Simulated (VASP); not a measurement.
# SnAs (Fm-3m) in VASP: further runs, part 2 of 2

VASP 6.6.1.

**3. Relaxation of cell and atoms, BLYP+D3(BJ)**

INCAR

```
SYSTEM = SnAs
PREC = Accurate
ENCUT = 600
EDIFF = 1E-6
ISMEAR = 1
SIGMA = 0.1
LREAL = .False.
LASPH = .True.
NELM = 100
ALGO = Normal
ISIF = 3
LWAVE = .False.
LCHARG = .False.
GGA = B5
ALDAX = 1.0
AGGAX = 1.0
AGGAC = 1.0
ALDAC = 0.0
IVDW = 12
VDW_S6 = 1.0
VDW_S8 = 2.6996
VDW_A1 = 0.4298
VDW_A2 = 4.2359
IBRION = 2
NSW = 80
EDIFFG = -0.005
```

KPOINTS

```
Automatic mesh
0
Gamma
  7 7 7
  0 0 0
```

POSCAR

```
SnAs
1.0
    0.0000000000      2.8405000000      2.8405000000
    2.8405000000      0.0000000000      2.8405000000
    2.8405000000      2.8405000000      0.0000000000
Sn As
1 1
Direct
    0.0000000000      0.0000000000      0.0000000000
    0.5000000000      0.5000000000      0.5000000000
```

Potentials or basis: VASP PAW PBE potentials, release 64 (Sn_d, As).

Launch:

```bash
cat potpaw_PBE.64/Sn_d/POTCAR potpaw_PBE.64/As/POTCAR > POTCAR
mpirun -np 1 vasp_std > vasp.out
```

OUTCAR:

```text
SYSTEM = SnAs
   PREC = Accurate
   ENCUT = 600
   EDIFF = 1E-6
   ISMEAR = 1
   LREAL = .False.
   LASPH = .True.
   NELM = 100
   ISIF = 3
   GGA = B5
   IVDW = 12
   IBRION = 2
   NSW = 80
   EDIFFG = -0.005
 IVDW          = 12

 ion  position               nearest neighbor table
   1  0.000  0.000  0.000-   2 2.84   2 2.84   2 2.84   2 2.84   2 2.84   2 2.84
   2  0.500  0.500  0.500-   1 2.84   1 2.84   1 2.84   1 2.84   1 2.84   1 2.84

  LATTYP: Found a face centered cubic cell.
 ALAT       =     5.6810000000

  Lattice vectors:

 A1 = (   0.0000000000,   2.8405000000,   2.8405000000)
 A2 = (   2.8405000000,   0.0000000000,   2.8405000000)
 A3 = (   2.8405000000,   2.8405000000,   0.0000000000)

Analysis of symmetry for initial positions (statically):
=====================================================================
 Subroutine PRICEL returns:
 Original cell was already a primitive cell.

 Routine SETGRP: Setting up the symmetry group for a
 face centered cubic supercell.

 Subroutine GETGRP returns: Found 48 space group operations
 (whereof 48 operations were pure point group operations)
 out of a pool of 48 trial point group operations.

The static configuration has the point symmetry O_h .

Analysis of symmetry for dynamics (positions and initial velocities):
=====================================================================
 Subroutine PRICEL returns:
 Original cell was already a primitive cell.

 Routine SETGRP: Setting up the symmetry group for a
 face centered cubic supercell.

 Subroutine GETGRP returns: Found 48 space group operations
 (whereof 48 operations were pure point group operations)
 out of a pool of 48 trial point group operations.

The dynamic configuration has the point symmetry O_h .

 Subroutine INISYM returns: Found 48 space group operations
 (whereof 48 operations are pure point group operations),
 and found     1 'primitive' translations

----------------------------------------------------------------------------------------

[... 88 lines left out ...]
   LREAL  =      F    real-space projection
   EDIFFG = -.5E-02   stopping-criterion for IOM
   NSW    =     80    number of steps for IOM
   IBRION =      2    ionic relax: 0-MD 1-quasi-New 2-CG
   NFREE  =      1    steps in history (QN), initial steepest desc. (CG)
   ISIF   =      3    stress and relaxation
   ISYM   =      2    0-nonsym 1-usesym 2-fastsym
   POTIM  = 0.5000    time-step for ionic-motion
   TEBEG  =    0.0;   TEEND  =   0.0 temperature during run
   PSTRESS=    0.0 pullay stress
   NELECT =      19.0000    total number of electrons
   NUPDOWN=      -1.0000    fix difference up-down
   EMIN   =  10.00;   EMAX   =-10.00  energy-range for DOS
   EFERMI =   0.00;   METHOD = LEGACY
   ISMEAR =     1;   SIGMA  =   0.10  broadening in eV -4-tet -1-fermi 0-gaus
   EFERMI_NEDOS =   21; number of points for ismear=-14 and -15
   IALGO  =     38    algorithm
   IMIX   =      4    mixing-type and parameters
     AMIX     =   0.40;   BMIX     =  1.00
     AMIX_MAG =   1.60;   BMIX_MAG =  1.00
  volume/ion in A,a.u.               =      22.92       154.66
  Fermi-wavevector in a.u.,A,eV,Ry     =   1.220641  2.306677 20.272193  1.489964
  Thomas-Fermi vector in A             =   2.355851
   LORBIT       =      0    0 simple, 1 ext, 2 COOP (PROOUT), +10 PAW based schemes
   GGA     = B5    functional components
   LHFCALC =     F    Hartree Fock is set to
   AEXX    =    0.0000 exact exchange contribution
   IVDW    =    12    specifies the selected vdW correction
   LEPSILON=     F    determine dielectric tensor
   LRPA    =     F    only Hartree local field effects (RPA)
 conjugate gradient relaxation of ions
 non-spin polarized calculation
 Methfessel and Paxton  Order N= 1 SIGMA  =   0.10
  energy-cutoff  :      600.00
  volume of cell :       45.84
 maximum number of plane-waves:      1541
   NGX = 17   NGY = 17   NGZ = 17

--------------------------------------- Ionic step        1  -------------------------------------------

 number of electron      19.0000005 magnetization

 Free energy of the ion-electron system (eV)
  ---------------------------------------------------
  ext. energy  EPLUGINS =         0.00000000
  ---------------------------------------------------
  free energy    TOTEN  =        -6.90586802 eV

  energy without entropy =       -6.90539415  energy(sigma->0) =       -6.90571006

------------------------ aborting loop because EDIFF is reached ----------------------------------------

 Edisp (eV)   -1.99242

 E8    (eV) :    -1.4936
[... 191 lines left out ...]
--------------------------------------- Ionic step        6  -------------------------------------------

 number of electron      18.9999999 magnetization

 Free energy of the ion-electron system (eV)
  ---------------------------------------------------
  ext. energy  EPLUGINS =         0.00000000
  ---------------------------------------------------
  free energy    TOTEN  =        -7.02604755 eV

  energy without entropy =       -7.02627512  energy(sigma->0) =       -7.02612341

 E-fermi :   7.2510     XC(G=0):  -9.5376

 val. band max:        7.0988929164   @ k =   0.1429   0.0000   0.0000
 cond. band min:       7.2714204521   @ k =  -0.4286   0.1429   0.0000
 fundamental gap:      0.1725275357
 Fermi energy:         7.2509698180

 k-point     1 :       0.0000    0.0000    0.0000
  band No.  band energies     occupation
      1     -14.3380      2.00000
      2     -14.3380      2.00000
      3     -14.3245      2.00000
      4     -14.3245      2.00000
      5     -14.3245      2.00000
      6      -5.7592      2.00000
      7       4.2217      2.00000
      8       6.1196      2.00000
      9       6.1196      2.00000
     10       6.1196      2.00000
     11      12.5123      0.00000
     12      12.5123      0.00000
     13      12.5123      0.00000
[... 335 lines left out ...]
  FREE ENERGIE OF THE ION-ELECTRON SYSTEM (eV)
  ---------------------------------------------------
  free  energy   TOTEN  =        -8.9231120541 eV

  energy  without entropy=       -8.9233396258  energy(sigma->0) =       -8.92318791

 reached required accuracy - stopping structural energy minimisation
```

OSZICAR:

```text
N       E                     dE             d eps       ncg     rms          rms(c)
DAV:   1     0.123064038792E+03    0.12306E+03   -0.10183E+04   525   0.202E+03
DAV:   2     0.250096826931E+01   -0.12056E+03   -0.11834E+03   545   0.403E+02
DAV:   3    -0.683379939991E+01   -0.93348E+01   -0.91646E+01   670   0.102E+02
DAV:   4    -0.704946459649E+01   -0.21567E+00   -0.21546E+00   595   0.168E+01
[... 37 lines left out ...]
   5 F= -.89231104E+01 E0= -.89231865E+01  d E =-.108281E-05
       N       E                     dE             d eps       ncg     rms          rms(c)
DAV:   1    -0.702604955536E+01   -0.22777E-03   -0.43570E-05   635   0.123E-01    0.797E-03
DAV:   2    -0.702604803477E+01    0.15206E-05   -0.28234E-06   445   0.344E-02    0.362E-03
DAV:   3    -0.702604755107E+01    0.48370E-06   -0.12614E-06   270   0.209E-02
   6 F= -.89231121E+01 E0= -.89231879E+01  d E =-.271471E-05
```

Wall time 2.3 min (1 thread of Intel Xeon 8259CL, shared host); peak memory 0.2 GiB.

Results:

* Free energy: -8.9231 eV
* Relaxed volume: 24.05 Å³/atom
* Relaxed cell: a = 4.082 Å, b = 4.082 Å, c = 4.082 Å, α = 60.00°, β = 60.00°, γ = 60.00°
* Space group after relaxing (to 0.1 Å): Fm-3m (No. 225)
* Energy gained by relaxing: 12.4 meV/atom
* Ionic steps: 6
* Pressure after relaxing: 0.0 GPa
* Band gap on the k mesh: zero (an odd number of electrons rules out a gap without spin polarisation)
* Dispersion energy per atom: -0.949 eV

Step by step:
```tsv
step	energy change (eV)	largest force (eV/Å)	pressure (GPa)	volume (Å³)
1	0.0000	0.0000	3.56	45.84
2	-0.0191	0.0000	-1.48	49.30
3	-0.0248	0.0000	-0.04	48.14
4	-0.0248	0.0000	0.08	48.10
5	-0.0248	0.0000	0.07	48.10
6	-0.0248	0.0000	0.02	48.10
```

Final structure:
```
Sn As
1.0
     0.00000    2.88659    2.88659
     2.88659    0.00000    2.88659
     2.88659    2.88659    0.00000
Sn As
1 1
Direct
  0.00000 0.00000 0.00000
  0.50000 0.50000 0.50000
```

Caveat: the PAW data sets were made with another functional, which shifts forces and pressure a little; spin-orbit coupling is left out, which moves the levels of the heavy elements. Zero-point motion and thermal expansion aren't in these numbers.

**4. Relaxation of cell and atoms, PBEsol**

INCAR

```
ALGO = Normal ; EDIFF = 1E-7
EDIFFG = -0.005 ; ENCUT = 600
GGA = PS ; IBRION = 2
ISIF = 3 ; ISMEAR = 1
LASPH = True ; LCHARG = False
LREAL = False ; LWAVE = False
NELM = 80 ; NSW = 80
PREC = Accurate ; SIGMA = 0.1
```

KPOINTS

```
k-points
0
Gamma
  7 7 7
```

POSCAR is that of step 3.

Potentials or basis: VASP PAW PBE potentials, release 64 (Sn_d, As).

Launch:

```bash
cat potpaw_PBE.64/Sn_d/POTCAR potpaw_PBE.64/As/POTCAR > POTCAR
mpirun -np 1 vasp_std > vasp.out
```

OUTCAR:

```text
EDIFF = 1E-7
   EDIFFG = -0.005
   ENCUT = 600
   GGA = PS
   IBRION = 2
   ISIF = 3
   ISMEAR = 1
   LASPH = True
   LREAL = False
   NELM = 80
   NSW = 80
   PREC = Accurate

 ion  position               nearest neighbor table
   1  0.000  0.000  0.000-   2 2.84   2 2.84   2 2.84   2 2.84   2 2.84   2 2.84
   2  0.500  0.500  0.500-   1 2.84   1 2.84   1 2.84   1 2.84   1 2.84   1 2.84

  LATTYP: Found a face centered cubic cell.
 ALAT       =     5.6810000000

  Lattice vectors:

 A1 = (   0.0000000000,   2.8405000000,   2.8405000000)
 A2 = (   2.8405000000,   0.0000000000,   2.8405000000)
 A3 = (   2.8405000000,   2.8405000000,   0.0000000000)

Analysis of symmetry for initial positions (statically):
=====================================================================
 Subroutine PRICEL returns:
 Original cell was already a primitive cell.

 Routine SETGRP: Setting up the symmetry group for a
[... 173 lines left out ...]
  in kB       13.6297689     13.6297689     13.6297689      0.0000000     -0.0000000      0.0000000
  external PRESSURE =      13.6297689 kB  Pullay stress =       0.0000000 kB
[... 59 lines left out ...]
--------------------------------------- Ionic step        3  -------------------------------------------

 number of electron      19.0000007 magnetization

 Free energy of the ion-electron system (eV)
  ---------------------------------------------------
  ext. energy  EPLUGINS =         0.00000000
  ---------------------------------------------------
  free energy    TOTEN  =        -9.50101713 eV

  energy without entropy =       -9.49933015  energy(sigma->0) =       -9.50045480

 E-fermi :   6.9516     XC(G=0): -10.4760

 val. band max:        6.5879296881   @ k =   0.4286   0.2857   0.1429
 cond. band min:       6.9524264391   @ k =  -0.4286   0.1429   0.0000
 fundamental gap:      0.3644967510
 Fermi energy:         6.9516160368

 k-point     1 :       0.0000    0.0000    0.0000
  band No.  band energies     occupation
      1     -14.5019      2.00000
      2     -14.5019      2.00000
      3     -14.4908      2.00000
      4     -14.4908      2.00000
      5     -14.4908      2.00000
      6      -6.2653      2.00000
      7       4.2869      2.00000
      8       5.8553      2.00000
      9       5.8553      2.00000
     10       5.8553      2.00000
     11      12.4258      0.00000
     12      12.4258      0.00000
     13      12.4258      0.00000
[... 331 lines left out ...]
  FREE ENERGIE OF THE ION-ELECTRON SYSTEM (eV)
  ---------------------------------------------------
  free  energy   TOTEN  =        -9.5010171335 eV

  energy  without entropy=       -9.4993301466  energy(sigma->0) =       -9.50045480

 reached required accuracy - stopping structural energy minimisation
```

OSZICAR:

```text
N       E                     dE             d eps       ncg     rms          rms(c)
DAV:   1     0.118416032934E+03    0.11842E+03   -0.10163E+04   525   0.202E+03
DAV:   2    -0.397176045677E+00   -0.11881E+03   -0.11663E+03   540   0.400E+02
DAV:   3    -0.939940629750E+01   -0.90022E+01   -0.88120E+01   675   0.100E+02
[... 26 lines left out ...]
DAV:   3    -0.950108510145E+01    0.21942E-02   -0.65630E-03   630   0.152E+00    0.375E-02
DAV:   4    -0.950103752104E+01    0.47580E-04   -0.22630E-04   570   0.195E-01    0.185E-02
DAV:   5    -0.950101725046E+01    0.20271E-04   -0.17955E-05   782   0.461E-02    0.445E-03
DAV:   6    -0.950101706768E+01    0.18278E-06   -0.24696E-06   640   0.296E-02    0.180E-03
DAV:   7    -0.950101713348E+01   -0.65804E-07   -0.14624E-07   305   0.494E-03
   3 F= -.95010171E+01 E0= -.95004548E+01  d E =-.381751E-02
```

CONTCAR:

```text
SnAs
   1.00000000000000
    -0.0000000000000000    2.8591482301498283    2.8591482301498283
     2.8591482301498283   -0.0000000000000000    2.8591482301498283
     2.8591482301498283    2.8591482301498283    0.0000000000000000
  Sn              As
     1     1
Direct
     0.0000000000000000    0.0000000000000000    0.0000000000000000
     0.5000000000000000    0.5000000000000000    0.5000000000000000

  0.00000000E+00  0.00000000E+00  0.00000000E+00
  0.00000000E+00  0.00000000E+00  0.00000000E+00
```

It took 50 s on 1 thread of Intel Xeon 8259CL, shared host; peak memory 0.19 GiB.

Results:

| Quantity | Value |
| --- | --- |
| Free energy | -9.5010 eV |
| Relaxed volume | 23.37 Å³/atom |
| Relaxed cell | a = 4.043 Å, b = 4.043 Å, c = 4.043 Å, α = 60.00°, β = 60.00°, γ = 60.00° |
| Space group after relaxing (to 0.1 Å) | Fm-3m (No. 225) |
| Energy gained by relaxing | 1.9 meV/atom |
| Ionic steps | 3 |
| Pressure after relaxing | 0.0 GPa |
| Band gap on the k mesh | zero (an odd number of electrons rules out a gap without spin polarisation) |

The path:
| step | energy change (eV) | largest force (eV/Å) | pressure (GPa) | volume (Å³) |
| --- | --- | --- | --- | --- |
| 1 | 0.0000 | 0.0000 | 1.36 | 45.84 |
| 2 | -0.0031 | 0.0000 | -0.56 | 47.14 |
| 3 | -0.0038 | 0.0000 | -0.01 | 46.75 |

Final structure:
```
Sn As
1.0
     0.00000    2.85915    2.85915
     2.85915    0.00000    2.85915
     2.85915    2.85915    0.00000
Sn As
1 1
Direct
  0.00000 0.00000 0.00000
  0.50000 0.50000 0.50000
```

Caveat: the PAW data sets were made with another functional, which shifts forces and pressure a little; spin-orbit coupling is left out, which moves the levels of the heavy elements. Zero-point motion and thermal expansion aren't in these numbers.

**5. Overview**

```csv
level,potentials or basis,gap on the mesh (eV),pressure (GPa),relaxed volume (Å³/atom)
LDA,"VASP PAW LDA potentials, release 64 (Sn_d, As)",none,0.0,22.85
BLYP+D3(BJ),"VASP PAW PBE potentials, release 64 (Sn_d, As)",none,0.0,24.05
PBEsol,"VASP PAW PBE potentials, release 64 (Sn_d, As)",none,0.0,23.37
```

Alike in all rows: task relaxation of cell and atoms; no spin polarisation; cell relaxed; k mesh 7 × 7 × 7; cutoff (eV) 600; smearing methfessel-paxton 0.1 eV.

Caveats: spin-orbit coupling is left out, which moves the levels of the heavy elements; the PAW data sets were made with another functional, which shifts forces and pressure a little (at least some runs).

Total energies depend on the potentials used, so only differences within one code and one set of settings carry meaning.

The gap in the log of VASP goes by the Fermi energy; the results here count the filled bands.